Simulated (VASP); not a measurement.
# TeAs (Fm-3m) in VASP: further runs, part 2 of 2

VASP 6.6.1.

## (3) Single point, PBEsol+D3(BJ) (21.91 Å³/atom)

Input file INCAR:

```
PREC = Accurate
ENCUT = 520
EDIFF = 1E-6
ISMEAR = 0
SIGMA = 0.1
LREAL = False
LASPH = True
NELM = 60
ALGO = Normal
ISIF = 2
LWAVE = False
LCHARG = False
GGA = PS
IVDW = 12
NBANDS = 12
```

Input file KPOINTS:

```
regular mesh
0
Gamma
  12 12 12
```

Input file POSCAR:

```
TeAs
1.0
    0.0000000000      2.7980809298      2.7980809298
    2.7980809298      0.0000000000      2.7980809298
    2.7980809298      2.7980809298      0.0000000000
Te As
1 1
Direct
    0.5000000000      0.5000000000      0.5000000000
    0.0000000000      0.0000000000      0.0000000000
```

Potentials or basis: VASP PAW PBE potentials, release 64 (Te, As).

Launch:

```
$ cat potpaw_PBE.64/Te/POTCAR potpaw_PBE.64/As/POTCAR > POTCAR
$ mpirun -np 1 vasp_std > vasp.out
```

OUTCAR:

```text
PREC = Accurate
   ENCUT = 520
   EDIFF = 1E-6
   ISMEAR = 0
   LREAL = False
   LASPH = True
   NELM = 60
   ISIF = 2
   GGA = PS
   IVDW = 12
 IVDW          = 12

 ion  position               nearest neighbor table
   1  0.500  0.500  0.500-   2 2.80   2 2.80   2 2.80   2 2.80   2 2.80   2 2.80
   2  0.000  0.000  0.000-   1 2.80   1 2.80   1 2.80   1 2.80   1 2.80   1 2.80

  LATTYP: Found a face centered cubic cell.
 ALAT       =     5.5961618596

  Lattice vectors:

 A1 = (   0.0000000000,   2.7980809298,   2.7980809298)
 A2 = (   2.7980809298,   0.0000000000,   2.7980809298)
 A3 = (   2.7980809298,   2.7980809298,   0.0000000000)

Analysis of symmetry for initial positions (statically):
=====================================================================
 Subroutine PRICEL returns:
 Original cell was already a primitive cell.

 Routine SETGRP: Setting up the symmetry group for a
 face centered cubic supercell.

 Subroutine GETGRP returns: Found 48 space group operations
 (whereof 48 operations were pure point group operations)
 out of a pool of 48 trial point group operations.

The static configuration has the point symmetry O_h .

Analysis of symmetry for dynamics (positions and initial velocities):
=====================================================================
 Subroutine PRICEL returns:
 Original cell was already a primitive cell.

 Routine SETGRP: Setting up the symmetry group for a
 face centered cubic supercell.

 Subroutine GETGRP returns: Found 48 space group operations
 (whereof 48 operations were pure point group operations)
 out of a pool of 48 trial point group operations.

The dynamic configuration has the point symmetry O_h .

 Subroutine INISYM returns: Found 48 space group operations
 (whereof 48 operations are pure point group operations),
 and found     1 'primitive' translations

----------------------------------------------------------------------------------------

                                     Primitive cell

  volume of cell :      43.8138

  direct lattice vectors                    reciprocal lattice vectors
     0.000000000  2.798080930  2.798080930    -0.178693902  0.178693902  0.178693902
     2.798080930  0.000000000  2.798080930     0.178693902 -0.178693902  0.178693902
     2.798080930  2.798080930  0.000000000     0.178693902  0.178693902 -0.178693902

  length of vectors
     3.957084000  3.957084000  3.957084000     0.309506918  0.309506918  0.309506918

  position of ions in fractional coordinates (direct lattice)
     0.500000000  0.500000000  0.500000000
     0.000000000  0.000000000  0.000000000

  ion indices of the primitive-cell ions
   primitive index   ion index
                 1           1
                 2           2

----------------------------------------------------------------------------------------

 KPOINTS: regular mesh

Automatic generation of k-mesh.
 Grid dimensions read from file:
 generate k-points for:   12   12   12

 Generating k-lattice:

  Cartesian coordinates                     Fractional coordinates (reciprocal lattice)
    -0.014891159  0.014891159  0.014891159     0.083333333  0.000000000  0.000000000
     0.014891159 -0.014891159  0.014891159     0.000000000  0.083333333  0.000000000
     0.014891159  0.014891159 -0.014891159     0.000000000  0.000000000  0.083333333

[... 40 lines left out ...]
   total plane-waves  NPLWV =  27000
   dimension x,y,z NGX =    30 NGY =   30 NGZ =   30
   dimension x,y,z NGXF=    60 NGYF=   60 NGZF=   60
   ions per type =               1   1
   NGX,Y,Z   is equivalent  to a cutoff of  12.60, 12.60, 12.60 a.u.
   NGXF,Y,Z  is equivalent  to a cutoff of  25.21, 25.21, 25.21 a.u.
 SYSTEM =  unknown system
   PREC   = accura    normal or accurate (medium, high low for compatibility)
   ISTART =      0    job   : 0-new  1-cont  2-samecut
   ICHARG =      2    charge: 1-file 2-atom 10-const
   ISPIN  =      1    spin polarized calculation?
   LNONCOLLINEAR =      F non collinear calculations
   LSORBIT =      F    spin-orbit coupling
   LASPH  =      T    aspherical Exc in radial PAW
   ENCUT  =  520.0 eV  38.22 Ry    6.18 a.u.   7.36  7.36  7.36*2*pi/ulx,y,z
   NELM   =     60;   NELMIN=  2; NELMDL= -5     # of ELM steps
   EDIFF  = 0.1E-05   stopping-criterion for ELM
   LREAL  =      F    real-space projection
   EDIFFG = 0.1E-04   stopping-criterion for IOM
   NSW    =      0    number of steps for IOM
   IBRION =     -1    ionic relax: 0-MD 1-quasi-New 2-CG
   NFREE  =      0    steps in history (QN), initial steepest desc. (CG)
   ISIF   =      2    stress and relaxation
   ISYM   =      2    0-nonsym 1-usesym 2-fastsym
   POTIM  = 0.5000    time-step for ionic-motion
   TEBEG  =    0.0;   TEEND  =   0.0 temperature during run
   PSTRESS=    0.0 pullay stress
   NELECT =      11.0000    total number of electrons
   NUPDOWN=      -1.0000    fix difference up-down
   EMIN   =  10.00;   EMAX   =-10.00  energy-range for DOS
   EFERMI =   0.00;   METHOD = LEGACY
   ISMEAR =     0;   SIGMA  =   0.10  broadening in eV -4-tet -1-fermi 0-gaus
   EFERMI_NEDOS =   21; number of points for ismear=-14 and -15
   IALGO  =     38    algorithm
   IMIX   =      4    mixing-type and parameters
     AMIX     =   0.40;   BMIX     =  1.00
     AMIX_MAG =   1.60;   BMIX_MAG =  1.00
  volume/ion in A,a.u.               =      21.91       147.84
  Fermi-wavevector in a.u.,A,eV,Ry     =   1.032766  1.951646 14.512063  1.066607
  Thomas-Fermi vector in A             =   2.166980
   LORBIT       =      0    0 simple, 1 ext, 2 COOP (PROOUT), +10 PAW based schemes
   GGA     = PS    functional components
   LHFCALC =     F    Hartree Fock is set to
   AEXX    =    0.0000 exact exchange contribution
   IVDW    =    12    specifies the selected vdW correction
   LEPSILON=     F    determine dielectric tensor
   LRPA    =     F    only Hartree local field effects (RPA)
 non-spin polarized calculation
 Gauss-broadening in eV      SIGMA  =   0.10
  energy-cutoff  :      520.00
  volume of cell :       43.81
 maximum number of plane-waves:      1243
 NGX is ok and might be reduce to    30
   NGX = 15   NGY = 15   NGZ = 15

 number of electron      11.0000001 magnetization

 Free energy of the ion-electron system (eV)
  ---------------------------------------------------
  ext. energy  EPLUGINS =         0.00000000
  ---------------------------------------------------
  free energy    TOTEN  =        -8.27754429 eV

  energy without entropy =       -8.27120706  energy(sigma->0) =       -8.27437568

 E-fermi :   8.6329     XC(G=0): -10.6862

 val. band max:        8.5891366809   @ k =  -0.4167   0.1667   0.0000
 cond. band min:       8.6501965064   @ k =   0.5000   0.0833   0.0000
 fundamental gap:      0.0610598255
 Fermi energy:         8.6329059092

 k-point     1 :       0.0000    0.0000    0.0000
  band No.  band energies     occupation
      1      -7.1745      2.00000
      2       2.5749      2.00000
      3       5.5659      2.00000
      4       5.5659      2.00000
      5       5.5659      2.00000
      6      11.3672      0.00000
      7      11.3672      0.00000
      8      11.3672      0.00000
      9      13.1020      0.00000
     10      13.1020      0.00000
     11      13.1020      0.00000
     12      15.6074      0.00000
[... 331 lines left out ...]
 k-point    24 :      -0.4167    0.1667    0.0000
  band No.  band energies     occupation
      1      -4.1002      2.00000
      2      -3.3063      2.00000
      3       3.4904      2.00000
      4       5.2686      2.00000
      5       5.8533      2.00000
      6       8.5891      1.46408
      7       9.4828      0.00000
      8      11.4116      0.00000
      9      15.6293      0.00000
     10      16.1380      0.00000
     11      17.0077      0.00000
     12      20.4235      0.00000

 [... further k-points ...]

------------------------ aborting loop because EDIFF is reached ----------------------------------------

 Edisp (eV)   -0.97614

 E8    (eV) :    -0.6472

  FORCE on cell =-STRESS in cart. coord.  units (eV):
  Direction    XX          YY          ZZ          XY          YZ          ZX
  --------------------------------------------------------------------------------------
  -------------------------------------------------------------------------------------
  Total       2.51953     2.51953     2.51953     0.00000     0.00000    -0.00000
  in kB      92.13404    92.13404    92.13404     0.00000     0.00000    -0.00000
  external pressure =       92.13 kB  Pullay stress =        0.00 kB

 VOLUME and BASIS-vectors are now :
 -----------------------------------------------------------------------------
  energy-cutoff  :      520.00
  volume of cell :       43.81
      direct lattice vectors                 reciprocal lattice vectors
     0.000000000  2.798080930  2.798080930    -0.178693902  0.178693902  0.178693902
     2.798080930  0.000000000  2.798080930     0.178693902 -0.178693902  0.178693902
     2.798080930  2.798080930  0.000000000     0.178693902  0.178693902 -0.178693902

 POSITION                                       TOTAL-FORCE (eV/Angst)
 -----------------------------------------------------------------------------------
      2.79808      2.79808      2.79808        -0.000000     -0.000000      0.000000
      0.00000      0.00000      0.00000         0.000000      0.000000     -0.000000
 -----------------------------------------------------------------------------------
    total drift:                               -0.000000     -0.000000      0.000000

  FREE ENERGIE OF THE ION-ELECTRON SYSTEM (eV)
  ---------------------------------------------------
  free  energy   TOTEN  =        -9.2536834452 eV

  energy  without entropy=       -9.2473462128  energy(sigma->0) =       -9.25051483
```

stdout:

```text
POSCAR found type information on POSCAR TeAs
 POSCAR found :  2 types and       2 ions
 scaLAPACK will be used
 -----------------------------------------------------------------------------
|                                                                             |
|                                                                             |
|     You enforced a specific xc type in the INCAR file but a different       |
|     I HOPE YOU KNOW WHAT YOU ARE DOING!                                     |
|                                                                             |
 -----------------------------------------------------------------------------

 LDA part: xc-table for (Slater+PW92), standard interpolation
 POSCAR, INCAR and KPOINTS ok, starting setup
 FFT: planning ... GRIDC
 FFT: planning ... GRID_SOFT
 FFT: planning ... GRID
 WAVECAR not read
 entering main loop
```

Run time: 14 s. Hardware: 1 thread of Intel Xeon 6975P-C (Granite Rapids), shared host; peak memory 0.2 GiB.

What came out:

| Item | Value |
| --- | --- |
| Free energy | -9.2537 eV |
| Pressure | 9.2 GPa |
| Band gap on the k mesh | zero (an odd number of electrons leaves a band half filled) |
| Dispersion energy per atom | -0.488 eV |

Caveat: the cell differs from its parent crystal (volume scaled by 0.91); the PAW data sets were made with another functional, which shifts forces and pressure a little; spin-orbit coupling is left out, which moves the levels of the heavy elements.
